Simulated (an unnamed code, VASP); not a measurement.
# Mn3Si: VASP beside the unnamed code

Aim: how closely do two programs agree when they are given the same cell, functional and k mesh? The cell comes out of the VASP series on this material, whose earlier steps may have relaxed, scaled or displaced it; both programs get it as it stands.

Program: the unnamed code. Level of theory: plane waves, with VASP 6.6.1 beside it; relaxation of cell and atoms at PBE. Results are calculated unless marked as measured.

### 1. Set-up

The structure is cubic, space group Fm-3m (No. 225). The conventional cell has a = 5.641 Å, b = 5.641 Å, c = 5.641 Å, α = 90.00°, β = 90.00°, γ = 90.00°. Nearest to Mn lie 4 Si at 2.44 Å and 4 Mn at 2.44 Å. Nearest to Mn lie 8 Mn at 2.44 Å and 6 Si at 2.82 Å. Nearest to Si lie 14 Mn at 2.44 to 2.82 Å. Farther neighbours are not listed.

### 2. The unnamed code: relaxation of cell and atoms, PBE

The unnamed code runs on its default PAW (the set named soft_2) files.

The relaxed volume is the usual yardstick between codes: its relative difference is about their pressure difference at one cell divided by the bulk modulus.

File input.yaml:

```yaml
crystal:
  lattice:
    - [0.0, 2.8204111651, 2.8204111651]
    - [2.8204111651, 0.0, 2.8204111651]
    - [2.8204111651, 2.8204111651, 0.0]
  atoms:
    - { symbol: Mn, position: [0.75, 0.75, 0.75], spin: 4.0 }
    - { symbol: Mn, position: [0.25, 0.25, 0.25], spin: -4.0 }
    - { symbol: Mn, position: [0.5, 0.5, 0.5], spin: 4.0 }
    - { symbol: Si, position: [0.0, 0.0, 0.0] }
hamiltonian:
  xc: pbe
  pseudopotentials: { kind: paw }
magnetization:
  spin_polarized: true
kpoints:
  mp_grid: { grid: [12, 12, 12] }
scf:
  occupations: { method: methfessel_paxton, width: 0.15 }
relax:
  f_tol: 0.01
  max_steps: 60
  cell: { stress_tol: 0.05 }
output:
  forces: true
  stress: true
```

Launch:

```console
dft run input.yaml --threads 4 --pin off --max-ram 9216MiB --backend cpu --events-out ev --progress --plain --runs-dir out
```

Numbers of over 12 decimals in the logs are rounded to 6 here.

Output:

```text
Engine: dft, aarch64-unknown-linux-gnu
Pseudopotentials: kind: paw
Pseudopotential: Mn, paw, valence charge 15, recommended cutoff 420 eV (normal), Mn.paw
Pseudopotential: Si, paw, valence charge 4, recommended cutoff 420 eV (normal), Si.paw
Functional definition: PBE
  parameter kappa = 0.804
  parameter beta = 0.066725
  exchange = pbe_x(kappa = kappa, mu = beta*pi^2/3)
  correlation = pbe_c(beta = beta)
Crystal: 4 atoms, lattice volume = 44.871 Å³
Basis set: ecut = 420 eV, 893 PW (Γ), exchange–correlation on 54×54×54 points (8 copies of the dense FFT grid, shifted against one another)
Bands: 37, of which v1, the nominal top of the filled ones, is band 25 counted from 1 (24 counted from 0)
Symmetry: 24 space group operations
Space group: F-43m (ITA 216), of the structure as read, at distance tolerance 3.6e-5 Å
Magnetic group: BNS 216.74 (UNI 1576), of the structure as read, at distance tolerance 3.6e-5 Å
k-points: 72 of 1728 (time reversal used)
Non-local potential: Mn, projectors of the file, l = 0: 3, l = 1: 2, l = 2: 3, l = 3: 1
Non-local potential: Si, projectors of the file, l = 0: 2, l = 1: 2, l = 2: 2
PAW form: soft (Blöchl's): semilocal exchange-correlation on the pseudo side does not see the compensation charge
PAW one-centre angular grid: Mn, 590 points (default); XC on 64 Gauss nodes
PAW one-centre angular grid: Si, 110 points (default); XC on 64 Gauss nodes
Initial density: superposition of atomic densities (chi_scale 0.1, normalization cell)
Starting moments: Σ|m| = 12 μB on 3 of 4 sites
Initial wavefunctions: pseudopotential atomic-orbital guess
Functional: x = pbe(κ = 0.804, μ = 0.219515), c = pbe(β = 0.066725)
SCF iter   1: F=—  HF=-12328.331012 eV  |F-HF|=—  |Δ(HF+E_count)|=         —  Δρ=8.58e-2 (↑8.51e-2 ↓8.58e-2)  dr2=2.72e0  dr2_m=2.24e0  M=3.171 μB ∫|m|=9.383 μB  β_m=0.30  ethr=3.10e-3  ⟨swp⟩=5.1  Hψ=19068  notcnv=0  defer=6
Mixer restart at iter 1: flushing history
preconditioner: auto → Kerker (q_TF=auto, 2.769 Å⁻¹)  [metal: Δε(μ)=0.000 eV  Ē_g=8.813 eV  σ=0.150 eV  W_gap=0.00  n_scr=14 (ndim 8)  ℏωp=27.7 eV  f_vac=0.000  D(μ)=5.53/eV (n_scr^D=64)]
spin=Collinear: Kerker preconditioning applied to the charge; magnetization (m = ρ↑ − ρ↓) channel mixes plain (no charge-response kernel on spin).
SCF iter   2: F=—  HF=-12328.310154 eV  |F-HF|=—  |Δ(HF+E_count)|=   2.09e-2  Δρ=5.74e-2 (↑5.44e-2 ↓5.74e-2)  dr2=3.67e-1  dr2_m=1.18e0  M=3.107 μB ∫|m|=9.214 μB  β_m=0.51  ethr=3.10e-3  ⟨swp⟩=2.7  Hψ=8742  notcnv=0  defer=714
SCF iter   3: F=—  HF=-12331.161334 eV  |F-HF|=—  |Δ(HF+E_count)|=    2.85e0  Δρ=4.62e-2 (↑4.27e-2 ↓4.62e-2)  dr2=1.43e-1  dr2_m=7.91e-1  M=2.858 μB ∫|m|=8.285 μB  β_m=0.75  ethr=7.48e-4  ⟨swp⟩=2.5  Hψ=7795  notcnv=0  defer=716
SCF iter   4: F=—  HF=-12334.295444 eV  |F-HF|=—  |Δ(HF+E_count)|=         —  Δρ=1.41e-1 (↑1.41e-1 ↓1.23e-1)  dr2=2.43e-1  dr2_m=7.10e0  M=1.284 μB ∫|m|=4.439 μB  β_m=0.75  ethr=2.91e-4  ⟨swp⟩=2.0  Hψ=8714  notcnv=0  defer=743
Mixer restart at iter 4: flushing history
SCF iter   5: F=—  HF=-12333.758055 eV  |F-HF|=—  |Δ(HF+E_count)|=   5.37e-1  Δρ=6.86e-2 (↑5.70e-2 ↓6.86e-2)  dr2=1.66e-1  dr2_m=1.59e0  M=1.083 μB ∫|m|=4.135 μB  β_m=0.88  ethr=2.91e-4  ⟨swp⟩=2.6  Hψ=10548  notcnv=0  defer=760
SCF iter   6: F=—  HF=-12333.948431 eV  |F-HF|=—  |Δ(HF+E_count)|=   1.90e-1  Δρ=4.75e-2 (↑4.75e-2 ↓2.90e-2)  dr2=1.04e0  dr2_m=2.95e-1  M=1.037 μB ∫|m|=3.778 μB  β_m=0.71  ethr=2.91e-4  ⟨swp⟩=3.0  Hψ=11422  notcnv=0  defer=766
SCF iter   7: F=—  HF=-12333.629532 eV  |F-HF|=—  |Δ(HF+E_count)|=   3.19e-1  Δρ=1.09e-2 (↑9.72e-3 ↓1.09e-2)  dr2=7.28e-3  dr2_m=4.01e-2  M=1.024 μB ∫|m|=4.123 μB  β_m=0.86  ethr=2.91e-4  ⟨swp⟩=3.0  Hψ=10931  notcnv=0  defer=780
SCF iter   8: F=—  HF=-12333.632540 eV  |F-HF|=—  |Δ(HF+E_count)|=   3.01e-3  Δρ=5.22e-3 (↑3.26e-3 ↓5.22e-3)  dr2=2.81e-2  dr2_m=6.53e-4  M=1.022 μB ∫|m|=4.157 μB  β_m=0.75  ethr=1.49e-5  ⟨swp⟩=2.0  Hψ=10420  notcnv=0  defer=787
SCF iter   9: F=—  HF=-12333.627936 eV  |F-HF|=—  |Δ(HF+E_count)|=   4.60e-3  Δρ=3.06e-3 (↑3.06e-3 ↓1.59e-3)  dr2=3.41e-3  dr2_m=1.43e-3  M=1.022 μB ∫|m|=4.149 μB  β_m=0.67  ethr=1.49e-5  ⟨swp⟩=2.0  Hψ=9650  notcnv=0  defer=784
SCF iter  10: F=—  HF=-12333.627487 eV  |F-HF|=—  |Δ(HF+E_count)|=   4.48e-4  Δρ=4.26e-4 (↑4.26e-4 ↓4.20e-4)  dr2=1.19e-4  dr2_m=3.47e-5  M=1.022 μB ∫|m|=4.147 μB  β_m=0.84  ethr=6.95e-6  ⟨swp⟩=2.5  Hψ=7442  notcnv=0  defer=785
SCF iter  11: F=—  HF=-12333.627577 eV  |F-HF|=—  |Δ(HF+E_count)|=   8.98e-5  Δρ=3.26e-4 (↑1.78e-4 ↓3.26e-4)  dr2=9.69e-5  dr2_m=7.40e-6  M=1.022 μB ∫|m|=4.147 μB  β_m=0.92  ethr=2.44e-7  ⟨swp⟩=2.5  Hψ=8019  notcnv=0  defer=785
SCF iter  12: F=—  HF=-12333.610989 eV  |F-HF|=—  |Δ(HF+E_count)|=         —  Δρ=2.17e-3 (↑2.17e-3 ↓5.69e-4)  dr2=1.38e-3  dr2_m=7.12e-4  M=1.010 μB ∫|m|=4.185 μB  β_m=0.92  ethr=1.98e-7  ⟨swp⟩=2.3  Hψ=6487  notcnv=0  defer=785
Mixer restart at iter 12: flushing history
iteration 12: the input's own smearing fills from here on; a Gaussian of 0.15 eV has filled iterations ahead of it
[...]
SCF iter  18: F=—  HF=-12333.611231 eV  |F-HF|=—  |Δ(HF+E_count)|=   9.13e-6  S|Δr|=    0.00e0  Δρ=1.57e-4 (↑1.57e-4 ↓1.31e-4)  dr2=2.24e-5  dr2_m=3.51e-6  M=1.007 μB ∫|m|=4.237 μB  β_m=0.55  ethr=6.02e-8  ⟨swp⟩=1.5  Hψ=5060  notcnv=0  defer=785
SCF iter  19: F=—  HF=-12333.611233 eV  |F-HF|=—  |Δ(HF+E_count)|=   2.43e-6  S|Δr|=    0.00e0  Δρ=6.73e-5 (↑6.73e-5 ↓3.01e-5)  dr2=3.47e-6  dr2_m=2.76e-7  M=1.007 μB ∫|m|=4.240 μB  β_m=0.77  ethr=4.58e-8  ⟨swp⟩=1.2  Hψ=4594  notcnv=0  defer=785
SCF iter  20: F=—  HF=-12333.611233 eV  |F-HF|=—  |Δ(HF+E_count)|=   1.16e-7  S|Δr|=    0.00e0  Δρ=4.00e-5 (↑4.00e-5 ↓2.72e-5)  dr2=1.86e-6  dr2_m=7.21e-8  M=1.007 μB ∫|m|=4.240 μB  β_m=0.89  ethr=7.08e-9  ⟨swp⟩=1.1  Hψ=4580  notcnv=0  defer=785
SCF iter  21: F=—  HF=-12333.611233 eV  |F-HF|=—  |Δ(HF+E_count)|=   6.54e-8  S|Δr|=    0.00e0  Δρ=1.31e-5 (↑1.31e-5 ↓8.00e-6)  dr2=1.02e-7  dr2_m=2.16e-8  M=1.007 μB ∫|m|=4.240 μB  β_m=0.92  ethr=3.80e-9  ⟨swp⟩=1.2  Hψ=4633  notcnv=0  defer=785
SCF iter  22: F=—  HF=-12333.611233 eV  |F-HF|=—  |Δ(HF+E_count)|=   7.39e-9  S|Δr|=    0.00e0  Δρ=1.80e-5 (↑1.80e-5 ↓7.78e-6)  dr2=2.94e-7  dr2_m=1.75e-8  M=1.007 μB ∫|m|=4.240 μB  β_m=0.92  ethr=2.04e-10  ⟨swp⟩=4.0  Hψ=14458  notcnv=0
SCF iter  23: F=—  HF=-12333.611233 eV  |F-HF|=—  |Δ(HF+E_count)|=  5.53e-10  S|Δr|=    0.00e0  Δρ=1.47e-5 (↑1.47e-5 ↓9.51e-6)  dr2=2.37e-7  dr2_m=1.12e-8  M=1.007 μB ∫|m|=4.240 μB  β_m=0.91  ethr=2.08e-10  ⟨swp⟩=2.2  Hψ=6154  notcnv=0  defer=785
SCF iter  24: F=-12333.611233 eV  HF=-12333.611233 eV  |F-HF|=7.98e-8  |Δ(HF+E_count)|=   3.71e-9  S|Δr|=    0.00e0  Δρ=7.50e-6 (↑7.50e-6 ↓6.25e-6)  dr2=8.49e-8  dr2_m=1.48e-9  M=1.007 μB ∫|m|=4.240 μB  ethr=2.04e-10  ⟨swp⟩=2.3  Hψ=13681  notcnv=0
SCF 1 converged in 24 iterations: F = -12333.611233 eV  dr2 = 8.49e-8
  greatest PAW one-centre occupation: 1.000 electrons in one spin orbital (limit 2), on the Mn atom at site 2 (counted from 0), in its partial waves of l = 1
relax step   1: F+E_penalty+E_count = -12333.61123314 eV  Δ(F+E_penalty+E_count) = +0.000e0 eV  max|allowed force component| = 7.170e-17 eV/Å  Δτ_max = 0.0000 Å  P = +0.278 GPa  Ω = 44.871 Å³  (24 SCF iters, dr2 threshold 1.00e-7 eV, accepted)
[...]
relax step   2: F+E_penalty+E_count = -12333.61126412 eV  Δ(F+E_penalty+E_count) = -3.098e-5 eV  max|allowed force component| = 5.782e-17 eV/Å  Δτ_max = 0.0000 Å  P = +0.110 GPa  Ω = 44.907 Å³  energy of the carried Pulay correction = -1.257e-5 eV  (7 SCF iters, dr2 threshold 1.93e-7 eV, accepted)
[...]
relax step   3: F+E_penalty+E_count = -12333.61126407 eV  Δ(F+E_penalty+E_count) = +4.745e-8 eV  max|allowed force component| = 4.973e-17 eV/Å  Δτ_max = 0.0000 Å  P = +0.001 GPa  Ω = 44.931 Å³  energy of the carried Pulay correction = -2.077e-5 eV  (7 SCF iters, dr2 threshold 3.00e-8 eV, accepted)
[...]
relax step   4: F+E_penalty+E_count = -12333.61128508 eV  Δ(F+E_penalty+E_count) = -2.101e-5 eV  max|allowed force component| = 3.007e-17 eV/Å  Δτ_max = 0.0000 Å  P = +0.001 GPa  Ω = 44.931 Å³  stress off target by 9.26e-4 GPa  SCF on the basis re-selected at this cell (its energy is not comparable with the rows above)  (10 SCF iters)
basis re-selected at this cell: Δ(F+E_penalty+E_count) = -2.101e-5 eV, ΔP = +0.000 GPa vs the last step (what re-selecting the basis moved, of the pressure what is left beyond the Pulay correction that the steps carried, after the strain that the cell walked since its last selection, with what the two solves' SCF thresholds leave and, on support functions, any second-order correction that the steps lacked; it is no m [...]
SCF converged after 10 iterations
Stability not checked: this state was not tested for a lower state beside it, because cold or Methfessel-Paxton smearing, or corrected tetrahedra, fill the levels in a way that the test cannot read (fill_not_monotonic; see scf.lower_state_search)
Magnetization: 1.0065 μB (25.0032 up, 23.9968 down)
Absolute magnetization: 4.2533 μB (∫|ρ↑−ρ↓|, with the PAW one-centre terms)
Spin contamination: 1.3171 ħ² per cell (⟨S²⟩ above its minimum at these occupations)
Per-site moments (μB) at R_I (Å): [(-0.758583, 1.007996), (-0.758584, 1.007996), (2.446071, 1.007996), (0.036171, 1.007996)]
Free energy (F): -12333.611285 eV
Harris-Foulkes:  -12333.611285 eV  (|F-HF|=7.28e-12)
Internal energy: -12333.614098 eV  (E = F + TS)
E sigma→0 (E₀):  -12333.611988 eV
Entropy (-TS):   0.002813 eV (0.703 meV/atom)
Fermi energy:    18.054547 eV
--- Per-component energies (eV) ---
  E_band       = -523.625872
  E_kinetic    = 971.032439
  E_local      = -5616.361764  (includes V_loc(G=0)·N_el)
  E_nonlocal   = 742.490430
  E_hartree    = 2382.640305
  E_xc         = -403.450209
  E_vxc        = -493.141947  (∫ρ·V_xc dr)
  E_paw        = -4409.178236  (= ΣΔE_a)
  E_vpaw       = -892.925993  (= ΣTr[D̂ρ^β])
  E_aug_tail   = -0.000021  (compensation charges beyond the density's cutoff)
  E_ewald      = -6000.787041
  E_smearing   = 0.002813  (= −TS)
  E_closure    = 0.000000  (closes the sum)
  Σ components = -12333.611285   (vs F -12333.611285, Δ=0.00e0)
--- Forces (eV/Å), atoms counted from 1 ---
  atom   1  Mn    -0.00000000    -0.00000000     0.00000000
  atom   2  Mn     0.00000000     0.00000000    -0.00000000
  atom   3  Mn     0.00000000     0.00000000    -0.00000000
  atom   4  Si     0.00000000    -0.00000000     0.00000000
  max |Σ_I F_I| component: 1.85e-17 eV/Å
--- Stress (GPa, compression-positive) ---
        0.000926       0.000000       0.000000
        0.000000       0.000926       0.000000
        0.000000      -0.000000       0.000926
  P = ⅓ Tr σ = 0.0009 GPa (0.009 kbar)
--- Relaxed structure (3 steps of the walk, 3 accepted, 1 SCFs on fresh bases) ---
  F+E_penalty+E_count = -12333.61128508 eV   max|allowed force component| = 3.007e-17 eV/Å   (the final SCF, on the basis selected at the relaxed cell)
  cell:  # Å, volume = 44.9306 Å³
    - [0, 2.821657, 2.821657]
    - [2.821657, 0, 2.821657]
    - [2.821657, 2.821657, 0]
  atoms:
    - { symbol: Mn, position: [0.750000, 0.750000, 0.750000] }
    - { symbol: Mn, position: [0.25, 0.25, 0.25] }
    - { symbol: Mn, position: [0.5, 0.5, 0.5] }
    - { symbol: Si, position: [0, 0, 0] }
```

Elapsed: 39 s, on 4 threads of Arm Neoverse V1, shared host; peak memory 0.5 GiB; 2.5 min of CPU time.

(Part 1 of 2 ends here.)

[Lines on the potential files, build, host, timing and source positions are cut from VASP's logs without a mark.]

[Logs are printed without paths, hosts, clocks, repeated set-up lines and the standing remarks that a program may print on its own settings, such as how far it seeks lower states.]

[Hosts, paths, dates, database ids (printed as entryN), source tags and the programs' standing remarks are cut or masked in the printed files.]
